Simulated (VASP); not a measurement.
# Y2C (R-3m) in VASP: single point with PBE

Aim: the single point of Y2C with PBE.

Program: VASP 6.6.1. These are calculated values, not measurements. Logs are shortened: lines on timing, memory, paths and dates and some standing lists are left out, and cuts for length are marked.

### 1 The structure

The structure is trigonal, space group R-3m (No. 166). Conventional cell: a = 3.625 Å, b = 3.625 Å, c = 17.964 Å, α = 90.00°, β = 90.00°, γ = 120.00°. Y (site symmetry 3m) has 3 C at 2.49 Å as nearest neighbours. C (site symmetry -3m) has 6 Y at 2.49 Å as nearest neighbours.

### 2 Single point, PBE

Contents of INCAR:

```
SYSTEM = Y2C
PREC = Accurate
ENCUT = 520
EDIFF = 1E-6
ISMEAR = 0
SIGMA = 0.1
LREAL = .False.
LASPH = .True.
NELM = 100
ALGO = Fast
ISIF = 2
LWAVE = .False.
LCHARG = .False.
GGA = PE
NBANDS = 20
```

Contents of KPOINTS:

```
regular mesh
0
Gamma
  6 6 6
  0 0 0
```

Contents of POSCAR:

```
Y2C
1.0
    1.8124150000      1.0463982881      5.9880000000
   -1.8124150000      1.0463982881      5.9880000000
    0.0000000000     -2.0927965763      5.9880000000
Y C
2 1
Direct
    0.2579300000      0.2579300000      0.2579300000
    0.7420700000      0.7420700000      0.7420700000
    0.0000000000      0.0000000000      0.0000000000
```

Potentials or basis: VASP PAW PBE potentials, release 64 (Y_sv, C).

On the command line:

```bash
$ cat potpaw_PBE.64/Y_sv/POTCAR potpaw_PBE.64/C/POTCAR > POTCAR
$ mpirun -np 1 vasp_std > vasp.out
```

OUTCAR:

```text
SYSTEM = Y2C
   PREC = Accurate
   ENCUT = 520
   EDIFF = 1E-6
   ISMEAR = 0
   LREAL = .False.
   LASPH = .True.
   NELM = 100
   ISIF = 2
   GGA = PE

 ion  position               nearest neighbor table
   1  0.258  0.258  0.258-   3 2.49   3 2.49   3 2.49   2 3.42   2 3.42   2 3.42   2 3.89   2 3.89
                             2 3.89
   2  0.742  0.742  0.742-   3 2.49   3 2.49   3 2.49   1 3.42   1 3.42   1 3.42   1 3.89   1 3.89
                             1 3.89
   3  0.000  0.000  0.000-   2 2.49   2 2.49   1 2.49   1 2.49   2 2.49   1 2.49

  LATTYP: Found a trigonal (rhomboedric) cell.
 ALAT       =     6.3431807092
 COS(alpha) =     0.8367207025

  Lattice vectors:

 A1 = (   1.8124150000,   1.0463982881,   5.9880000000)
 A2 = (  -1.8124150000,   1.0463982881,   5.9880000000)
 A3 = (   0.0000000000,  -2.0927965763,   5.9880000000)

Analysis of symmetry for initial positions (statically):
=====================================================================
 Subroutine PRICEL returns:
 Original cell was already a primitive cell.

 Routine SETGRP: Setting up the symmetry group for a
 trigonal (rhombohedral) supercell.

 Subroutine GETGRP returns: Found 12 space group operations
 (whereof 12 operations were pure point group operations)
 out of a pool of 12 trial point group operations.

The static configuration has the point symmetry D_3d.

Analysis of symmetry for dynamics (positions and initial velocities):
=====================================================================
 Subroutine PRICEL returns:
 Original cell was already a primitive cell.

 Routine SETGRP: Setting up the symmetry group for a
 trigonal (rhombohedral) supercell.

 Subroutine GETGRP returns: Found 12 space group operations
 (whereof 12 operations were pure point group operations)
 out of a pool of 12 trial point group operations.

The dynamic configuration has the point symmetry D_3d.

 Subroutine INISYM returns: Found 12 space group operations
 (whereof 12 operations are pure point group operations),
 and found     1 'primitive' translations

----------------------------------------------------------------------------------------

                                     Primitive cell

  volume of cell :      68.1377

  direct lattice vectors                    reciprocal lattice vectors
     1.812415000  1.046398288  5.988000000     0.275875007  0.159276509  0.055666889
    -1.812415000  1.046398288  5.988000000    -0.275875007  0.159276509  0.055666889
     0.000000000 -2.092796576  5.988000000     0.000000000 -0.318553019  0.055666889

  length of vectors
     6.343180709  6.343180709  6.343180709     0.323380315  0.323380315  0.323380315

  position of ions in fractional coordinates (direct lattice)
     0.257930000  0.257930000  0.257930000
     0.742070000  0.742070000  0.742070000
     0.000000000  0.000000000  0.000000000

  ion indices of the primitive-cell ions
   primitive index   ion index
                 1           1
                 2           2
                 3           3

----------------------------------------------------------------------------------------

 KPOINTS: regular mesh

Automatic generation of k-mesh.
 Grid dimensions read from file:
 generate k-points for:    6    6    6

 Generating k-lattice:

  Cartesian coordinates                     Fractional coordinates (reciprocal lattice)
     0.045979168  0.026546085  0.009277815     0.166666667  0.000000000 -0.000000000
    -0.045979168  0.026546085  0.009277815     0.000000000  0.166666667 -0.000000000
     0.000000000 -0.053092170  0.009277815     0.000000000  0.000000000  0.166666667

  Length of vectors
     0.053896719  0.053896719  0.053896719

  Shift w.r.t. Gamma in fractional coordinates (k-lattice)
     0.000000000  0.000000000  0.000000000

 Subroutine IBZKPT returns following result:
 ===========================================

 Found     32 irreducible k-points:

 Following reciprocal coordinates:
            Coordinates               Weight
  0.000000  0.000000  0.000000      1.000000
  0.166667 -0.000000 -0.000000      6.000000
  0.333333 -0.000000  0.000000      6.000000
  0.500000 -0.000000  0.000000      3.000000
  0.166667  0.166667  0.000000      6.000000
  0.333333  0.166667  0.000000     12.000000
[... 16 lines left out ...]
  0.500000  0.500000  0.166667      6.000000
 -0.333333  0.500000  0.166667     12.000000
 [... further k-points ...]
   k-points           NKPTS =     32   k-points in BZ     NKDIM =     32   number of bands    NBANDS=     20
   number of dos      NEDOS =    301   number of ions     NIONS =      3
   total plane-waves  NPLWV = 110592
   dimension x,y,z NGX =    48 NGY =   48 NGZ =   48
   dimension x,y,z NGXF=    96 NGYF=   96 NGZF=   96
   ions per type =               2   1
   NGX,Y,Z   is equivalent  to a cutoff of  12.58, 12.58, 12.58 a.u.
   NGXF,Y,Z  is equivalent  to a cutoff of  25.16, 25.16, 25.16 a.u.
 SYSTEM =  Y2C
   PREC   = accura    normal or accurate (medium, high low for compatibility)
   ISTART =      0    job   : 0-new  1-cont  2-samecut
   ICHARG =      2    charge: 1-file 2-atom 10-const
   ISPIN  =      1    spin polarized calculation?
   LNONCOLLINEAR =      F non collinear calculations
   LSORBIT =      F    spin-orbit coupling
   LASPH  =      T    aspherical Exc in radial PAW
   ENCUT  =  520.0 eV  38.22 Ry    6.18 a.u.  11.79 11.79 11.79*2*pi/ulx,y,z
   NELM   =    100;   NELMIN=  2; NELMDL= -5     # of ELM steps
   EDIFF  = 0.1E-05   stopping-criterion for ELM
[... 8 lines left out ...]
   TEBEG  =    0.0;   TEEND  =   0.0 temperature during run
   PSTRESS=    0.0 pullay stress
   NELECT =      26.0000    total number of electrons
   NUPDOWN=      -1.0000    fix difference up-down
   EMIN   =  10.00;   EMAX   =-10.00  energy-range for DOS
   EFERMI =   0.00;   METHOD = LEGACY
   ISMEAR =     0;   SIGMA  =   0.10  broadening in eV -4-tet -1-fermi 0-gaus
   EFERMI_NEDOS =   21; number of points for ismear=-14 and -15
   IALGO  =     68    algorithm
   IMIX   =      4    mixing-type and parameters
     AMIX     =   0.40;   BMIX     =  1.00
     AMIX_MAG =   1.60;   BMIX_MAG =  1.00
  volume/ion in A,a.u.               =      22.71       153.27
  Fermi-wavevector in a.u.,A,eV,Ry     =   1.187417  2.243893 19.183669  1.409960
  Thomas-Fermi vector in A             =   2.323569
   LORBIT       =      0    0 simple, 1 ext, 2 COOP (PROOUT), +10 PAW based schemes
   GGA     = PE    functional components
   LHFCALC =     F    Hartree Fock is set to
   AEXX    =    0.0000 exact exchange contribution
   IVDW    =     0    specifies the selected vdW correction
   LEPSILON=     F    determine dielectric tensor
   LRPA    =     F    only Hartree local field effects (RPA)
 non-spin polarized calculation
 RMM-DIIS sequential band-by-band and
 Gauss-broadening in eV      SIGMA  =   0.10
  energy-cutoff  :      520.00
  volume of cell :       68.14
 maximum number of plane-waves:      1853
   NGX = 23   NGY = 23   NGZ = 23

 number of electron      26.0000000 magnetization

 Free energy of the ion-electron system (eV)
  ---------------------------------------------------
  ext. energy  EPLUGINS =         0.00000000
  ---------------------------------------------------
  free energy    TOTEN  =       -23.01267695 eV

  energy without entropy =      -22.99844761  energy(sigma->0) =      -23.00556228

 E-fermi :   3.3145     XC(G=0):  -9.8653

 val. band max:        3.2660114664   @ k =  -0.3333   0.5000   0.1667
 cond. band min:       3.3293898746   @ k =  -0.3333   0.3333   0.0000
 fundamental gap:      0.0633784082
 Fermi energy:         3.3145409142

 k-point     1 :       0.0000    0.0000    0.0000
  band No.  band energies     occupation
      1     -38.7356      2.00000
      2     -38.6633      2.00000
      3     -19.0829      2.00000
      4     -18.5620      2.00000
      5     -18.5620      2.00000
      6     -18.4893      2.00000
[... 12 lines left out ...]
     19       7.4774      0.00000
     20       8.7362      0.00000

 k-point     2 :       0.1667   -0.0000   -0.0000
  band No.  band energies     occupation
      1     -38.7209      2.00000
      2     -38.6578      2.00000
      3     -19.0363      2.00000
      4     -18.6819      2.00000
      5     -18.5968      2.00000
      6     -18.5931      2.00000
[... 12 lines left out ...]
     19       7.5735      0.00000
     20       8.8373      0.00000

 k-point     3 :       0.3333   -0.0000    0.0000
  band No.  band energies     occupation
      1     -38.6884      2.00000
      2     -38.6497      2.00000
      3     -18.9851      2.00000
      4     -18.8899      2.00000
      5     -18.7491      2.00000
      6     -18.6525      2.00000
[... 12 lines left out ...]
     19       8.1693      0.00000
     20       8.2920      0.00000

 k-point     4 :       0.5000   -0.0000    0.0000
  band No.  band energies     occupation
      1     -38.6668      2.00000
      2     -38.6508      2.00000
      3     -19.0549      2.00000
      4     -18.9636      2.00000
      5     -18.7059      2.00000
      6     -18.6813      2.00000
[... 12 lines left out ...]
     19       8.4484      0.00000
     20       8.5551      0.00000

 k-point     5 :       0.1667    0.1667    0.0000
  band No.  band energies     occupation
      1     -38.7203      2.00000
      2     -38.6584      2.00000
      3     -19.0320      2.00000
      4     -18.6845      2.00000
      5     -18.6006      2.00000
      6     -18.5993      2.00000
[... 12 lines left out ...]
     19       7.2339      0.00000
     20       8.8955      0.00000
[... 353 lines left out ...]
      6     -18.6805      2.00000
[... 12 lines left out ...]
     19       8.4630      0.00000
     20       8.7151      0.00000

 k-point    22 :      -0.1667    0.3333    0.1667
  band No.  band energies     occupation
      1     -38.6707      2.00000
      2     -38.6469      2.00000
      3     -19.0204      2.00000
      4     -18.9487      2.00000
      5     -18.7846      2.00000
      6     -18.6895      2.00000
[... 12 lines left out ...]
     19       8.8569      0.00000
     20       9.2374      0.00000

 k-point    23 :       0.5000    0.5000    0.1667
  band No.  band energies     occupation
      1     -38.6850      2.00000
      2     -38.6531      2.00000
      3     -19.0192      2.00000
      4     -18.9369      2.00000
      5     -18.6716      2.00000
      6     -18.6633      2.00000
[... 12 lines left out ...]
     19       8.2486      0.00000
     20       8.9547      0.00000

 k-point    24 :      -0.3333    0.5000    0.1667
  band No.  band energies     occupation
      1     -38.6680      2.00000
      2     -38.6497      2.00000
      3     -19.0483      2.00000
      4     -18.9654      2.00000
      5     -18.7653      2.00000
      6     -18.6617      2.00000
[... 12 lines left out ...]
     19       8.6101      0.00000
     20       8.9234      0.00000

 [... further k-points ...]
[... 5 lines left out ...]
  --------------------------------------------------------------------------------------
  -------------------------------------------------------------------------------------
  Total       -0.2931993     -0.2931993      0.5193234      0.0000000     -0.0000000      0.0000000
  in kB       -6.8942313     -6.8942313     12.2112674      0.0000000     -0.0000000      0.0000000
  external PRESSURE =      -0.5257318 kB  Pullay stress =       0.0000000 kB

 VOLUME and BASIS-vectors are now :
 -----------------------------------------------------------------------------
  energy-cutoff  :      520.00
  volume of cell :       68.14
      direct lattice vectors                 reciprocal lattice vectors
     1.812415000  1.046398288  5.988000000     0.275875007  0.159276509  0.055666889
    -1.812415000  1.046398288  5.988000000    -0.275875007  0.159276509  0.055666889
     0.000000000 -2.092796576  5.988000000     0.000000000 -0.318553019  0.055666889

 POSITION                                       TOTAL-FORCE (eV/Angst)
 -----------------------------------------------------------------------------------
      0.00000     -0.00000      4.63345         0.000000     -0.000000      0.296615
      0.00000     -0.00000     13.33055         0.000000      0.000000     -0.296615
      0.00000      0.00000      0.00000         0.000000      0.000000     -0.000000
 -----------------------------------------------------------------------------------
    total drift:                                0.000000      0.000000     -0.000000

  FREE ENERGIE OF THE ION-ELECTRON SYSTEM (eV)
  ---------------------------------------------------
  free  energy   TOTEN  =       -23.0126769460 eV

  energy  without entropy=      -22.9984476143  energy(sigma->0) =      -23.00556228
```

It took 93 s on 1 thread of Intel Xeon 6975P-C (Granite Rapids), shared host; peak memory 0.37 GiB.

What came out:

```yaml
Free_energy: -23.0127 eV
Pressure: -0.1 GPa
Largest_force: 0.297 eV/Å
Band_gap_on_the_k_mesh: none (metal or under the smearing width)
```

Forces in eV/Å, atoms in the order of the input:
```
Y    0.000  0.000  0.297
Y    0.000  0.000 -0.297
C    0.000  0.000  0.000
```
